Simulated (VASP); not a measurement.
# EuY3 (I4/mmm) in VASP: single point with LDA+U

Aim: the single point of EuY3 with LDA+U.

Program: VASP 6.6.1. These are calculated values, not measurements. Logs are shortened: lines on timing, memory, paths and dates and some standing lists are left out, and cuts for length are marked.

## Step 1: The cell of the first run

Symmetry: I4/mmm, No. 139, tetragonal system. The conventional cell has a = 5.149 Å, b = 5.149 Å, c = 10.317 Å, α = 90.00°, β = 90.00°, γ = 90.00°. Within 4.8 Å of Eu (site symmetry 4/mmm) lie 12 Y at 3.64 Å. Within 4.8 Å of Y (site symmetry -4m2) lie 8 Y at 3.64 Å and 4 Eu at 3.64 Å. Y (site symmetry 4/mmm) has 4 Eu at 3.64 Å and 8 Y at 3.64 Å within 4.8 Å.

## Step 2: Single point, LDA+U, collinear spin, ferromagnetic start

Contents of INCAR:

```
SYSTEM = EuY3
  PREC = Accurate
  ENCUT = 600
  EDIFF = 1E-6
  ISMEAR = 0
  SIGMA = 0.05
  LREAL = .False.
  LASPH = .True.
  NELM = 200
  ALGO = Normal
  ISIF = 2
  LWAVE = .False.
  LCHARG = .False.
  ISPIN = 2
  MAGMOM = 7 0 0 0
  LORBIT = 11
  LMAXMIX = 6
  LDAU = .True.
  LDAUTYPE = 2
  LDAUL = 3 -1
  LDAUU = 6 0
  LDAUJ = 0 0
  LDAUPRINT = 1
  GGA = CA
  NBANDS = 37
  GGA_COMPAT = .False.
```

Contents of KPOINTS:

```
Automatic mesh
0
Gamma
  4 4 4
  0 0 0
```

Contents of POSCAR:

```
EuY3
1.0
   -2.5743809743      2.5743809743      5.1585549485
    2.5743809743     -2.5743809743      5.1585549485
    2.5743809743      2.5743809743     -5.1585549485
Eu Y
1 3
Direct
    0.0000000000      0.0000000000      0.0000000000
    0.7500000000      0.2500000000      0.5000000000
    0.2500000000      0.7500000000      0.5000000000
    0.5000000000      0.5000000000      0.0000000000
```

Potentials or basis: VASP PAW PBE potentials, release 64 (Eu, Y_sv).

Run with:

```sh
> cat potpaw_PBE.64/Eu/POTCAR potpaw_PBE.64/Y_sv/POTCAR > POTCAR
> mpirun -np 1 vasp_std > vasp.out
```

OUTCAR:

```text
SYSTEM = EuY3
   PREC = Accurate
   ENCUT = 600
   EDIFF = 1E-6
   ISMEAR = 0
   LREAL = .False.
   LASPH = .True.
   NELM = 200
   ISIF = 2
   ISPIN = 2
   LORBIT = 11
   GGA = CA

 ion  position               nearest neighbor table
   1  0.000  0.000  0.000-   4 3.64   4 3.64   4 3.64   4 3.64   2 3.64   2 3.64   3 3.64   3 3.64
                             3 3.64   2 3.64   3 3.64   2 3.64
   2  0.750  0.250  0.500-   3 3.64   3 3.64   3 3.64   3 3.64   4 3.64   4 3.64   1 3.64   1 3.64
                             4 3.64   1 3.64   4 3.64   1 3.64
   3  0.250  0.750  0.500-   2 3.64   2 3.64   2 3.64   2 3.64   1 3.64   1 3.64   4 3.64   4 3.64
                             4 3.64   1 3.64   4 3.64   1 3.64
   4  0.500  0.500  0.000-   1 3.64   1 3.64   1 3.64   1 3.64   3 3.64   3 3.64   2 3.64   2 3.64
                             3 3.64   2 3.64   3 3.64   2 3.64

  LATTYP: Found a body centered tetragonal cell.
 ALAT       =     5.1487619486
 C/A-ratio  =     2.0038040212

  Lattice vectors:

 A1 = (  -2.5743809743,   2.5743809743,   5.1585549485)
 A2 = (   2.5743809743,  -2.5743809743,   5.1585549485)
 A3 = (   2.5743809743,   2.5743809743,  -5.1585549485)

Analysis of symmetry for initial positions (statically):
=====================================================================
 Subroutine PRICEL returns:
 Original cell was already a primitive cell.

 Routine SETGRP: Setting up the symmetry group for a
 body centered tetragonal supercell.

 Subroutine GETGRP returns: Found 16 space group operations
 (whereof 16 operations were pure point group operations)
 out of a pool of 16 trial point group operations.

The static configuration has the point symmetry D_4h.

Analysis of symmetry for dynamics (positions and initial velocities):
=====================================================================
 Subroutine PRICEL returns:
 Original cell was already a primitive cell.

 Routine SETGRP: Setting up the symmetry group for a
 body centered tetragonal supercell.

 Subroutine GETGRP returns: Found 16 space group operations
 (whereof 16 operations were pure point group operations)
 out of a pool of 16 trial point group operations.

The dynamic configuration has the point symmetry D_4h.

Analysis of structural, dynamic, and magnetic symmetry:
=====================================================================
 Subroutine PRICEL returns:
 Original cell was already a primitive cell.

 Routine SETGRP: Setting up the symmetry group for a
 body centered tetragonal supercell.

 Subroutine GETGRP returns: Found 16 space group operations
 (whereof 16 operations were pure point group operations)
 out of a pool of 16 trial point group operations.

The overall configuration has the point symmetry D_4h.

 Subroutine INISYM returns: Found 16 space group operations
 (whereof 16 operations are pure point group operations),
[... 139 lines left out ...]
 -0.0000 -0.0000 -0.0000  0.9677 -0.0000  0.0000 -0.0000
 -0.0000 -0.0000  0.0000 -0.0000  0.9699  0.0000  0.0021
  0.0000 -0.0000  0.0000  0.0000  0.0000  0.9722  0.0000
  0.0000  0.0000 -0.0000 -0.0000  0.0021  0.0000  0.9685

spin component  2

  0.0003  0.0000  0.0001 -0.0000  0.0000 -0.0000 -0.0000
  0.0000  0.0006  0.0000  0.0000  0.0000  0.0000  0.0000
  0.0001  0.0000  0.0003  0.0000  0.0000 -0.0000  0.0000
 -0.0000  0.0000  0.0000  0.0005 -0.0000  0.0000  0.0000
  0.0000  0.0000  0.0000 -0.0000  0.0003  0.0000 -0.0001
 -0.0000  0.0000 -0.0000  0.0000  0.0000  0.0002  0.0000
 -0.0000  0.0000  0.0000  0.0000 -0.0001  0.0000  0.0003

 occupancies and eigenvectors

  o =  0.0002  v =  0.0000  0.0000  0.0000  0.0000  0.0000  0.0000  0.0000  0.0000  0.0000 -0.0000 -0.0000 -0.0000  1.0000 -0.0000      0.0000  0.0000  0.0000  0.0000  0.0000  0.0000  0.0000  0.0000  0.0000  0.0000  0.0000  0.0000  0.0000  0.0000
  o =  0.0002  v =  0.0000  0.0000  0.0000  0.0000  0.0000  0.0000  0.0000 -0.6524  0.0000  0.7579 -0.0000 -0.0006  0.0000 -0.0005      0.0000  0.0000  0.0000  0.0000  0.0000  0.0000  0.0000  0.0000  0.0000  0.0000  0.0000  0.0000  0.0000  0.0000
  o =  0.0002  v =  0.0000  0.0000  0.0000  0.0000  0.0000  0.0000  0.0000 -0.0005 -0.0000  0.0006 -0.0000  0.7579  0.0000  0.6524      0.0000  0.0000  0.0000  0.0000  0.0000  0.0000  0.0000  0.0000  0.0000  0.0000  0.0000  0.0000  0.0000  0.0000
  o =  0.0004  v =  0.0000  0.0000  0.0000  0.0000  0.0000  0.0000  0.0000  0.7579 -0.0000  0.6524  0.0000 -0.0005 -0.0000  0.0006      0.0000  0.0000  0.0000  0.0000  0.0000  0.0000  0.0000  0.0000  0.0000  0.0000  0.0000  0.0000  0.0000  0.0000
  o =  0.0004  v =  0.0000  0.0000  0.0000  0.0000  0.0000  0.0000  0.0000  0.0006  0.0000  0.0005  0.0000  0.6524  0.0000 -0.7579      0.0000  0.0000  0.0000  0.0000  0.0000  0.0000  0.0000  0.0000  0.0000  0.0000  0.0000  0.0000  0.0000  0.0000
  o =  0.0005  v =  0.0000  0.0000  0.0000  0.0000  0.0000  0.0000  0.0000 -0.0000 -0.0000 -0.0000  1.0000  0.0000  0.0000  0.0000      0.0000  0.0000  0.0000  0.0000  0.0000  0.0000  0.0000  0.0000  0.0000  0.0000  0.0000  0.0000  0.0000  0.0000
  o =  0.0006  v =  0.0000  0.0000  0.0000  0.0000  0.0000  0.0000  0.0000  0.0000  1.0000  0.0000  0.0000  0.0000 -0.0000  0.0000      0.0000  0.0000  0.0000  0.0000  0.0000  0.0000  0.0000  0.0000  0.0000  0.0000  0.0000  0.0000  0.0000  0.0000
  o =  0.9479  v =  0.0000 -1.0000 -0.0000 -0.0000  0.0000 -0.0000  0.0000  0.0000  0.0000  0.0000  0.0000  0.0000  0.0000  0.0000      0.0000  0.0000  0.0000  0.0000  0.0000  0.0000  0.0000  0.0000  0.0000  0.0000  0.0000  0.0000  0.0000  0.0000
  o =  0.9670  v =  0.0000 -0.0000 -0.0000  0.0000  0.5846  0.0000 -0.8113  0.0000  0.0000  0.0000  0.0000  0.0000  0.0000  0.0000      0.0000  0.0000  0.0000  0.0000  0.0000  0.0000  0.0000  0.0000  0.0000  0.0000  0.0000  0.0000  0.0000  0.0000
  o =  0.9670  v = -0.8113  0.0000 -0.5846 -0.0000 -0.0000  0.0000  0.0000  0.0000  0.0000  0.0000  0.0000  0.0000  0.0000  0.0000      0.0000  0.0000  0.0000  0.0000  0.0000  0.0000  0.0000  0.0000  0.0000  0.0000  0.0000  0.0000  0.0000  0.0000
  o =  0.9677  v =  0.0000  0.0000  0.0000 -1.0000  0.0000  0.0000  0.0000  0.0000  0.0000  0.0000  0.0000  0.0000  0.0000  0.0000      0.0000  0.0000  0.0000  0.0000  0.0000  0.0000  0.0000  0.0000  0.0000  0.0000  0.0000  0.0000  0.0000  0.0000
  o =  0.9714  v =  0.0000 -0.0000  0.0000 -0.0000 -0.8113 -0.0000 -0.5846  0.0000  0.0000  0.0000  0.0000  0.0000  0.0000  0.0000      0.0000  0.0000  0.0000  0.0000  0.0000  0.0000  0.0000  0.0000  0.0000  0.0000  0.0000  0.0000  0.0000  0.0000
  o =  0.9714  v =  0.5846  0.0000 -0.8113 -0.0000 -0.0000  0.0000  0.0000  0.0000  0.0000  0.0000  0.0000  0.0000  0.0000  0.0000      0.0000  0.0000  0.0000  0.0000  0.0000  0.0000  0.0000  0.0000  0.0000  0.0000  0.0000  0.0000  0.0000  0.0000
  o =  0.9722  v =  0.0000 -0.0000  0.0000  0.0000 -0.0000  1.0000 -0.0000  0.0000  0.0000  0.0000  0.0000  0.0000  0.0000  0.0000      0.0000  0.0000  0.0000  0.0000  0.0000  0.0000  0.0000  0.0000  0.0000  0.0000  0.0000  0.0000  0.0000  0.0000

 number of electron      49.9999999 magnetization       7.2809023

 Free energy of the ion-electron system (eV)
  ---------------------------------------------------
  ext. energy  EPLUGINS =         0.00000000
  ---------------------------------------------------
  free energy    TOTEN  =       -31.06553884 eV

  energy without entropy =      -31.05547675  energy(sigma->0) =      -31.06050779

 E-fermi :   2.5583     XC(G=0):  -9.5978

 val. band max:        2.5549571365   @ k =  -0.2500   0.2500   0.0000
 cond. band min:       2.5657930976   @ k =  -0.2500   0.5000   0.2500
 fundamental gap:      0.0108359610
 Fermi energy:         2.5583160568

 spin component 1

 k-point     1 :       0.0000    0.0000    0.0000
  band No.  band energies     occupation
      1     -40.0462      1.00000
      2     -39.9997      1.00000
      3     -39.9694      1.00000
      4     -37.3765      1.00000
      5     -20.2855      1.00000
      6     -20.2395      1.00000
[... 509 lines left out ...]
     36       5.3904      0.00000
     37       5.3904      0.00000
 Fermi energy:         2.5583160568

 spin component 2

 k-point     1 :       0.0000    0.0000    0.0000
  band No.  band energies     occupation
      1     -40.0359      1.00000
      2     -39.9883      1.00000
      3     -39.9666      1.00000
      4     -34.5226      1.00000
      5     -20.2752      1.00000
      6     -20.2242      1.00000
[... 509 lines left out ...]
     36       8.4146      0.00000
     37       8.6383      0.00000

------------------------ aborting loop because EDIFF is reached ----------------------------------------

  FORCE on cell =-STRESS in cart. coord.  units (eV):
  Direction    XX          YY          ZZ          XY          YZ          ZX
  --------------------------------------------------------------------------------------
  -------------------------------------------------------------------------------------
  Total       -2.7762192     -2.7762192     -2.5777369      0.0000000     -0.0000000      0.0000000
  in kB      -32.5259999    -32.5259999    -30.2005935      0.0000000     -0.0000000      0.0000000
  external PRESSURE =     -31.7508644 kB  Pullay stress =       0.0000000 kB

 VOLUME and BASIS-vectors are now :
 -----------------------------------------------------------------------------
  energy-cutoff  :      600.00
  volume of cell :      136.75
      direct lattice vectors                 reciprocal lattice vectors
    -2.574380974  2.574380974  5.158554948     0.000000000  0.194221448  0.096926369
     2.574380974 -2.574380974  5.158554948     0.194221448  0.000000000  0.096926369
     2.574380974  2.574380974 -5.158554948     0.194221448  0.194221448  0.000000000

 POSITION                                       TOTAL-FORCE (eV/Angst)
 -----------------------------------------------------------------------------------
      0.00000      0.00000      0.00000         0.000000      0.000000     -0.000000
      0.00000      2.57438      2.57928        -0.000000      0.000000      0.000000
      2.57438      0.00000      2.57928         0.000000     -0.000000      0.000000
      0.00000      0.00000      5.15855         0.000000      0.000000     -0.000000
 -----------------------------------------------------------------------------------
    total drift:                               -0.000000      0.000000     -0.000000

  FREE ENERGIE OF THE ION-ELECTRON SYSTEM (eV)
  ---------------------------------------------------
  free  energy   TOTEN  =       -31.0655388378 eV

  energy  without entropy=      -31.0554767461  energy(sigma->0) =      -31.06050779

 total charge

# of ion       s       p       d       f       tot
--------------------------------------------------
    1        2.079   5.667   0.349   6.759  14.854
    2        2.297   6.165   0.936   0.005   9.404
    3        2.297   6.165   0.936   0.005   9.404
    4        2.295   6.172   0.936   0.005   9.409
--------------------------------------------------
tot          8.968  24.169   3.158   6.775  43.070

 magnetization (x)

# of ion       s       p       d       f       tot
--------------------------------------------------
    1        0.000  -0.079   0.085   6.755   6.761
    2       -0.003   0.012   0.024   0.001   0.034
    3       -0.003   0.012   0.024   0.001   0.034
    4       -0.003   0.008   0.003   0.001   0.009
--------------------------------------------------
tot         -0.008  -0.047   0.135   6.757   6.837
```

Wall time 11 min (1 thread of Intel Xeon 8481C, shared host); peak memory 0.42 GiB.

Results:

| Quantity | Value |
| --- | --- |
| Free energy | -31.0655 eV |
| Pressure | -3.2 GPa |
| Net moment | 7.28 μB per cell |
| Site moments | Eu +6.76; Y +0.03, +0.01 (each value once) μB |
| Valence electrons inside the program's atomic spheres | Eu 14.85; Y 9.40, 9.41 (each value once) |

Stress tensor (GPa, compression positive):
```
-3.25  0.00  0.00
 0.00 -3.25  0.00
 0.00  0.00 -3.02
```

Eigenvalues of the final occupation matrices:
```
    site  spin  trace                         eigenvalues
site 1 f     1   6.76  0.95 0.97 0.97 0.97 0.97 0.97 0.97
site 1 f     2   0.00  0.00 0.00 0.00 0.00 0.00 0.00 0.00
```

Caveat: the cell stands under tension; the PAW data sets were made with another functional, which shifts forces and pressure a little; spin-orbit coupling is left out, which moves the levels of the heavy elements.
